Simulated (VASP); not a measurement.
# ZrSe3: input slips in a phonon run and what they do

Some phonon runs on ZrSe3 get a fault in the input on purpose. Which of them show, and how? The starting structure is a measured crystal structure from the Crystallography Open Database.

Calculated with VASP 6.6.1; Kohn-Sham DFT with plane waves and PAW; LDA.

## 1. The structure

It takes space group P2_1/m (No. 11, monoclinic). The conventional cell has a = 5.411 Å, b = 3.749 Å, c = 9.444 Å, α = 90.00°, β = 97.48°, γ = 90.00°. Nearest to Zr lie 8 Se at 2.72 to 2.87 Å. Nearest to Se lie 1 Se at 2.34 Å and 2 Zr at 2.74 Å. Nearest to Se lie 1 Se at 2.34 Å and 2 Zr at 2.73 Å. Se has 4 Zr at 2.72 to 2.87 Å nearest. Farther neighbours and most contacts between anions are not listed.

## 2. Reference modes

The cell comes from a relaxation at this level, not shown (176.77 Å³).

Input file INCAR:

```
SYSTEM = ZrSe3
PREC = Accurate
ENCUT = 450
EDIFF = 1E-08
NELM = 100
ISMEAR = 0
SIGMA = 0.03
LREAL = .FALSE.
ALGO = Normal
GGA = CA
NBANDS = 38
LASPH = .TRUE.
LORBIT = 11
LWAVE = .FALSE.
LCHARG = .FALSE.
KPAR = 8
IBRION = 6
NFREE = 2
POTIM = 0.015
NSW = 1
ISIF = 2
```

Input file POSCAR:

```
ZrSe3
1.0
    5.2978087181      0.0000000000      0.0625754256
    0.0000000000      3.6471083531      0.0000000000
   -1.0958858545      0.0000000000      9.1357808510
Zr Se
2 6
Direct
    0.7192777781      0.7500000000      0.3354157538
    0.2807222219      0.2500000000      0.6645842462
    0.0850133042      0.7500000000      0.8372735349
    0.9149866958      0.2500000000      0.1627264651
    0.5438122484      0.7500000000      0.8339500513
    0.4561877516      0.2500000000      0.1660499487
    0.2387392922      0.7500000000      0.4415164931
    0.7612607078      0.2500000000      0.5584835069
```

Input file KPOINTS:

```
Automatic mesh
0
Gamma
4 6 4
0 0 0
```

PAW data sets: Zr_sv and Se (LDA family, release 64).

Started as:

```sh
$ mpirun -np 8 vasp_std
```

The log of the run:

```text
[banner, memory and clock lines left out]
running    8 mpi-ranks, on    1 nodes
 distrk:  each k-point on    1 cores,    8 groups
 distr:  one band on    1 cores,    1 groups

 POSCAR found type information on POSCAR ZrSe
 POSCAR found :  2 types and       8 ions
|                                                                             |
|           W    W    AA    RRRRR   N    N  II  N    N   GGGG   !!!           |
|           W    W   A  A   R    R  NN   N  II  NN   N  G    G  !!!           |
|           W    W  A    A  R    R  N N  N  II  N N  N  G       !!!           |
|           W WW W  AAAAAA  RRRRR   N  N N  II  N  N N  G  GGG   !            |
|           WW  WW  A    A  R   R   N   NN  II  N   NN  G    G                |
|           W    W  A    A  R    R  N    N  II  N    N   GGGG   !!!           |
|                                                                             |
|     For optimal performance we recommend to set                             |
|       NCORE = 2 up to number-of-cores-per-socket                            |
|     NCORE specifies how many cores store one orbital (NPAR=cpu/NCORE).      |
|     This setting can greatly improve the performance of VASP for DFT.       |
|     The default, NCORE=1 might be grossly inefficient on modern             |
|     multi-core architectures or massively parallel machines. Do your        |
|     Unfortunately you need to use the default for GW and RPA                |
|     calculations (for HF NCORE is supported but not extensively tested      |
|     yet).                                                                   |
|                                                                             |

 LDA part: xc-table for (Slater(with rela. corr.)+CA(PZ))
 , standard interpolation
 POSCAR, INCAR and KPOINTS ok, starting setup
 FFT: planning ... GRIDC
 FFT: planning ... GRID_SOFT
 FFT: planning ... GRID
 WAVECAR not read
 entering main loop
       N       E                     dE             d eps       ncg     rms          rms(c)
DAV:   1     0.430162130152E+03    0.43016E+03   -0.26401E+04  3048   0.129E+03
DAV:   2    -0.160683937086E+02   -0.44623E+03   -0.43473E+03  3714   0.322E+02
DAV:   3    -0.522579981704E+02   -0.36190E+02   -0.35775E+02  4404   0.803E+01
DAV:   4    -0.546520797148E+02   -0.23941E+01   -0.23892E+01  4656   0.171E+01
DAV:   5    -0.547480055303E+02   -0.95926E-01   -0.95914E-01  4150   0.266E+00    0.219E+01
DAV:   6    -0.524634498604E+02    0.22846E+01   -0.72991E+00  3554   0.114E+01    0.932E+00
DAV:   7    -0.523281123320E+02    0.13534E+00   -0.95291E-01  4376   0.392E+00    0.353E+00
DAV:   8    -0.523161257901E+02    0.11987E-01   -0.12698E-01  3984   0.149E+00    0.809E-01
DAV:   9    -0.523148601514E+02    0.12656E-02   -0.13803E-02  3732   0.577E-01    0.323E-01
DAV:  10    -0.523145897432E+02    0.27041E-03   -0.23384E-03  4342   0.243E-01    0.873E-02
DAV:  11    -0.523145999498E+02   -0.10207E-04   -0.27064E-04  3578   0.768E-02    0.258E-02
DAV:  12    -0.523145973225E+02    0.26272E-05   -0.20910E-05  4220   0.174E-02    0.105E-02
DAV:  13    -0.523145975236E+02   -0.20112E-06   -0.42220E-06  3690   0.109E-02    0.406E-03
DAV:  14    -0.523145975413E+02   -0.17659E-07   -0.37769E-07  4096   0.273E-03    0.105E-03
DAV:  15    -0.523145975418E+02   -0.47567E-09   -0.10028E-07  3874   0.149E-03    0.473E-04
DAV:  16    -0.523145975415E+02    0.28649E-09   -0.16238E-08  2230   0.655E-04
   1 F= -.52314598E+02 E0= -.52313378E+02  d E =-.243904E-02
[... from here on, the cycles between the ionic steps are left out ...]
   2 F= -.52313254E+02 E0= -.52312038E+02  d E =-.243210E-02
   3 F= -.52313228E+02 E0= -.52312007E+02  d E =-.244174E-02
   4 F= -.52313420E+02 E0= -.52312200E+02  d E =-.243890E-02
   5 F= -.52313420E+02 E0= -.52312200E+02  d E =-.243891E-02
   6 F= -.52313030E+02 E0= -.52311802E+02  d E =-.245628E-02
   7 F= -.52313006E+02 E0= -.52311795E+02  d E =-.242150E-02
   8 F= -.52313837E+02 E0= -.52312607E+02  d E =-.245851E-02
   9 F= -.52313889E+02 E0= -.52312708E+02  d E =-.236179E-02
  10 F= -.52314189E+02 E0= -.52312971E+02  d E =-.243612E-02
  11 F= -.52314189E+02 E0= -.52312971E+02  d E =-.243611E-02
  12 F= -.52314166E+02 E0= -.52312944E+02  d E =-.244363E-02
  13 F= -.52314128E+02 E0= -.52312947E+02  d E =-.236298E-02
  14 F= -.52313871E+02 E0= -.52312679E+02  d E =-.238370E-02
  15 F= -.52313840E+02 E0= -.52312628E+02  d E =-.242258E-02
  16 F= -.52314181E+02 E0= -.52312967E+02  d E =-.242790E-02
  17 F= -.52314181E+02 E0= -.52312967E+02  d E =-.242790E-02
  18 F= -.52314045E+02 E0= -.52312844E+02  d E =-.240143E-02
  19 F= -.52314102E+02 E0= -.52312878E+02  d E =-.244776E-02
  20 F= -.52313730E+02 E0= -.52312505E+02  d E =-.244967E-02
  21 F= -.52313695E+02 E0= -.52312484E+02  d E =-.242103E-02
  22 F= -.52314076E+02 E0= -.52312856E+02  d E =-.243838E-02
  23 F= -.52314076E+02 E0= -.52312856E+02  d E =-.243838E-02
  24 F= -.52313554E+02 E0= -.52312329E+02  d E =-.244980E-02
 Finite differences progress:
  Degree of freedom:  12/ 12
  Displacement:        1/  2
  Total:              23/ 24
 bond charge predicted
       N       E                     dE             d eps       ncg     rms          rms(c)
DAV:   1    -0.523109676280E+02    0.25866E-02   -0.81833E-01  3120   0.278E+00    0.379E-01
DAV:   2    -0.523136725181E+02   -0.27049E-02   -0.33237E-02  3728   0.580E-01    0.145E-01
DAV:   3    -0.523136148499E+02    0.57668E-04   -0.10407E-03  4076   0.120E-01    0.964E-02
DAV:   4    -0.523135829409E+02    0.31909E-04   -0.17172E-04  3752   0.495E-02    0.366E-02
DAV:   5    -0.523135830766E+02   -0.13575E-06   -0.29859E-05  3600   0.213E-02    0.614E-03
DAV:   6    -0.523135821971E+02    0.87948E-06   -0.53426E-06  3816   0.954E-03    0.444E-03
DAV:   7    -0.523135821748E+02    0.22362E-07   -0.74826E-07  3992   0.307E-03    0.198E-03
DAV:   8    -0.523135821584E+02    0.16361E-07   -0.77860E-08  3664   0.111E-03    0.869E-04
DAV:   9    -0.523135821575E+02    0.96497E-09   -0.12681E-08  2406   0.485E-04
  25 F= -.52313582E+02 E0= -.52312369E+02  d E =-.242618E-02
 Finite differences progress:
  Degree of freedom:  12/ 12
  Displacement:        2/  2
  Total:              24/ 24
```

Elapsed: 4.2 min, on 8 MPI ranks of Intel Xeon 6975P-C (Granite Rapids), shared host; peak memory 4.3 GiB; 34 min of CPU time.

The logs omit lines about the potential files and the build; timing stands in the text.

(Continued in part 2 of 3.)

[Lines on the potential files, build, host, timing and source positions are cut from VASP's logs without a mark.]

[Logs are printed without paths, hosts, clocks, repeated set-up lines and the standing remarks that a program may print on its own settings, such as how far it seeks lower states.]

[Hosts, paths, dates, database ids (printed as entryN), source tags and the programs' standing remarks are cut or masked in the printed files.]
